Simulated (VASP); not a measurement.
# SrIrS3 (Pm-3m) in VASP: single point with PBE

Aim: the single point of SrIrS3 with PBE.

Everything below comes from runs of VASP 6.6.1. Logs are shortened: lines on timing, memory, paths and dates and some standing lists are left out, and cuts for length are marked.

### Step 1. Starting point

It takes space group Pm-3m (No. 221, cubic). The conventional cell has a = 4.771 Å, b = 4.771 Å, c = 4.771 Å, α = 90.00°, β = 90.00°, γ = 90.00°. Around Ir (site symmetry m-3m) lie 6 S at 2.39 Å. Around Sr (site symmetry m-3m) lie 12 S at 3.37 Å. Around S (site symmetry 4/mmm) lie 2 Ir at 2.39 Å.

The cell comes from a database or a generator and needn't be the stable form of this composition.

### Step 2. Single point, PBE

INCAR reads:

```
PREC = Accurate
ENCUT = 520
EDIFF = 1E-7
ISMEAR = -1
SIGMA = 0.05
LREAL = False
LASPH = True
NELM = 100
ALGO = Normal
ISIF = 2
LWAVE = False
LCHARG = False
GGA = PE
NBANDS = 26
```

KPOINTS reads:

```
Automatic mesh
0
Gamma
  5 5 5
```

POSCAR reads:

```
SrIrS3
1.0
    4.7708593002      0.0000000000      0.0000000000
    0.0000000000      4.7708593002      0.0000000000
    0.0000000000      0.0000000000      4.7708593002
Ir Sr S
1 1 3
Direct
    0.0000000000      0.0000000000      0.0000000000
    0.5000000000      0.5000000000      0.5000000000
    0.0000000000      0.0000000000      0.5000000000
    0.0000000000      0.5000000000      0.0000000000
    0.5000000000      0.0000000000      0.0000000000
```

Potentials or basis: VASP PAW PBE potentials, release 64 (Ir, Sr_sv, S).

On the command line:

```
$ cat potpaw_PBE.64/Ir/POTCAR potpaw_PBE.64/Sr_sv/POTCAR potpaw_PBE.64/S/POTCAR > POTCAR
$ mpirun -np 1 vasp_std > vasp.out
```

OUTCAR:

```text
PREC = Accurate
   ENCUT = 520
   EDIFF = 1E-7
   ISMEAR = -1
   LREAL = False
   LASPH = True
   NELM = 100
   ISIF = 2
   GGA = PE

 ion  position               nearest neighbor table
   1  0.000  0.000  0.000-   3 2.39   4 2.39   5 2.39   3 2.39   4 2.39   5 2.39   2 4.13   2 4.13
                             2 4.13   2 4.13   2 4.13   2 4.13   2 4.13   2 4.13
   2  0.500  0.500  0.500-   3 3.37   4 3.37   5 3.37   4 3.37   5 3.37   3 3.37   5 3.37   5 3.37
                             3 3.37   4 3.37   4 3.37   3 3.37   1 4.13   1 4.13   1 4.13   1 4.13
   3  0.000  0.000  0.500-   1 2.39   1 2.39   2 3.37   2 3.37   2 3.37   2 3.37
   4  0.000  0.500  0.000-   1 2.39   1 2.39   2 3.37   2 3.37   2 3.37   2 3.37
   5  0.500  0.000  0.000-   1 2.39   1 2.39   2 3.37   2 3.37   2 3.37   2 3.37

  LATTYP: Found a simple cubic cell.
 ALAT       =     4.7708593002

  Lattice vectors:

 A1 = (   4.7708593002,   0.0000000000,   0.0000000000)
 A2 = (   0.0000000000,   4.7708593002,   0.0000000000)
 A3 = (   0.0000000000,   0.0000000000,   4.7708593002)

Analysis of symmetry for initial positions (statically):
=====================================================================
 Subroutine PRICEL returns:
 Original cell was already a primitive cell.

 Routine SETGRP: Setting up the symmetry group for a
 simple cubic supercell.

 Subroutine GETGRP returns: Found 48 space group operations
 (whereof 48 operations were pure point group operations)
 out of a pool of 48 trial point group operations.

The static configuration has the point symmetry O_h .

Analysis of symmetry for dynamics (positions and initial velocities):
=====================================================================
 Subroutine PRICEL returns:
 Original cell was already a primitive cell.

 Routine SETGRP: Setting up the symmetry group for a
 simple cubic supercell.

 Subroutine GETGRP returns: Found 48 space group operations
 (whereof 48 operations were pure point group operations)
 out of a pool of 48 trial point group operations.

The dynamic configuration has the point symmetry O_h .

 Subroutine INISYM returns: Found 48 space group operations
 (whereof 48 operations are pure point group operations),
 and found     1 'primitive' translations

----------------------------------------------------------------------------------------

[... 83 lines left out ...]
   EDIFF  = 0.1E-06   stopping-criterion for ELM
   LREAL  =      F    real-space projection
   EDIFFG = 0.1E-05   stopping-criterion for IOM
   NSW    =      0    number of steps for IOM
   IBRION =     -1    ionic relax: 0-MD 1-quasi-New 2-CG
   NFREE  =      0    steps in history (QN), initial steepest desc. (CG)
   ISIF   =      2    stress and relaxation
   ISYM   =      2    0-nonsym 1-usesym 2-fastsym
   POTIM  = 0.5000    time-step for ionic-motion
   TEBEG  =    0.0;   TEEND  =   0.0 temperature during run
   PSTRESS=    0.0 pullay stress
   NELECT =      37.0000    total number of electrons
   NUPDOWN=      -1.0000    fix difference up-down
   EMIN   =  10.00;   EMAX   =-10.00  energy-range for DOS
   EFERMI =   0.00;   METHOD = LEGACY
   ISMEAR =    -1;   SIGMA  =   0.05  broadening in eV -4-tet -1-fermi 0-gaus
   EFERMI_NEDOS =   21; number of points for ismear=-14 and -15
   IALGO  =     38    algorithm
   IMIX   =      4    mixing-type and parameters
     AMIX     =   0.40;   BMIX     =  1.00
     AMIX_MAG =   1.60;   BMIX_MAG =  1.00
  volume/ion in A,a.u.               =      21.72       146.56
  Fermi-wavevector in a.u.,A,eV,Ry     =   1.143437  2.160782 17.788903  1.307448
  Thomas-Fermi vector in A             =   2.280132
   LORBIT       =      0    0 simple, 1 ext, 2 COOP (PROOUT), +10 PAW based schemes
   GGA     = PE    functional components
   LHFCALC =     F    Hartree Fock is set to
   AEXX    =    0.0000 exact exchange contribution
   IVDW    =     0    specifies the selected vdW correction
   LEPSILON=     F    determine dielectric tensor
   LRPA    =     F    only Hartree local field effects (RPA)
 non-spin polarized calculation
  energy-cutoff  :      520.00
  volume of cell :      108.59
 maximum number of plane-waves:      2945
 NGX is ok and might be reduce to    36
   NGX = 17   NGY = 17   NGZ = 17

 number of electron      37.0000013 magnetization

 Free energy of the ion-electron system (eV)
  ---------------------------------------------------
  ext. energy  EPLUGINS =         0.00000000
  ---------------------------------------------------
  free energy    TOTEN  =       -25.50650084 eV

  energy without entropy =      -25.41993149  energy(sigma->0) =      -25.46321616

 E-fermi :   4.3975     XC(G=0):  -9.9497

 val. band max:        4.3785720565   @ k =   0.4000   0.4000   0.4000
 cond. band min:       4.4059794298   @ k =   0.4000   0.2000   0.0000
 fundamental gap:      0.0274073733
 Fermi energy:         4.3974905936

 k-point     1 :       0.0000    0.0000    0.0000
  band No.  band energies     occupation
      1     -30.6478      2.00000
      2     -12.6017      2.00000
      3     -12.6017      2.00000
      4     -12.6017      2.00000
      5      -9.3332      2.00000
      6      -7.6782      2.00000
[... 279 lines left out ...]
     25       9.3355      0.00000
     26      10.1368      0.00000

------------------------ aborting loop because EDIFF is reached ----------------------------------------

  FORCE on cell =-STRESS in cart. coord.  units (eV):
  Direction    XX          YY          ZZ          XY          YZ          ZX
  --------------------------------------------------------------------------------------
  -------------------------------------------------------------------------------------
  Total        0.1394632      0.1394632      0.1394632      0.0000000      0.0000000      0.0000000
  in kB        2.0576921      2.0576921      2.0576921      0.0000000      0.0000000      0.0000000
  external PRESSURE =       2.0576921 kB  Pullay stress =       0.0000000 kB

 VOLUME and BASIS-vectors are now :
 -----------------------------------------------------------------------------
  energy-cutoff  :      520.00
  volume of cell :      108.59
      direct lattice vectors                 reciprocal lattice vectors
     4.770859300  0.000000000  0.000000000     0.209605846  0.000000000  0.000000000
     0.000000000  4.770859300  0.000000000     0.000000000  0.209605846  0.000000000
     0.000000000  0.000000000  4.770859300     0.000000000  0.000000000  0.209605846

 POSITION                                       TOTAL-FORCE (eV/Angst)
 -----------------------------------------------------------------------------------
      0.00000      0.00000      0.00000         0.000000      0.000000      0.000000
      2.38543      2.38543      2.38543         0.000000      0.000000      0.000000
      0.00000      0.00000      2.38543         0.000000      0.000000      0.000000
      0.00000      2.38543      0.00000         0.000000      0.000000      0.000000
      2.38543      0.00000      0.00000         0.000000      0.000000      0.000000
 -----------------------------------------------------------------------------------
    total drift:                                0.000000      0.000000     -0.000000

  FREE ENERGIE OF THE ION-ELECTRON SYSTEM (eV)
  ---------------------------------------------------
  free  energy   TOTEN  =       -25.5065008359 eV

  energy  without entropy=      -25.4199314903  energy(sigma->0) =      -25.46321616
```

stdout:

```text
POSCAR found type information on POSCAR IrSrS
 POSCAR found :  3 types and       5 ions
 scaLAPACK will be used
 LDA part: xc-table for (Slater+PW92), standard interpolation
 POSCAR, INCAR and KPOINTS ok, starting setup
 FFT: planning ... GRIDC
 FFT: planning ... GRID_SOFT
 FFT: planning ... GRID
 WAVECAR not read
 entering main loop
```

Run time: 19 s. Hardware: 1 thread of Intel Xeon Platinum 8488C (Sapphire Rapids), shared host; peak memory 0.21 GiB.

What came out:

```
Free energy            : -25.5065 eV
Pressure               : 0.2 GPa
Band gap on the k mesh : none (metal or under the smearing width)
```
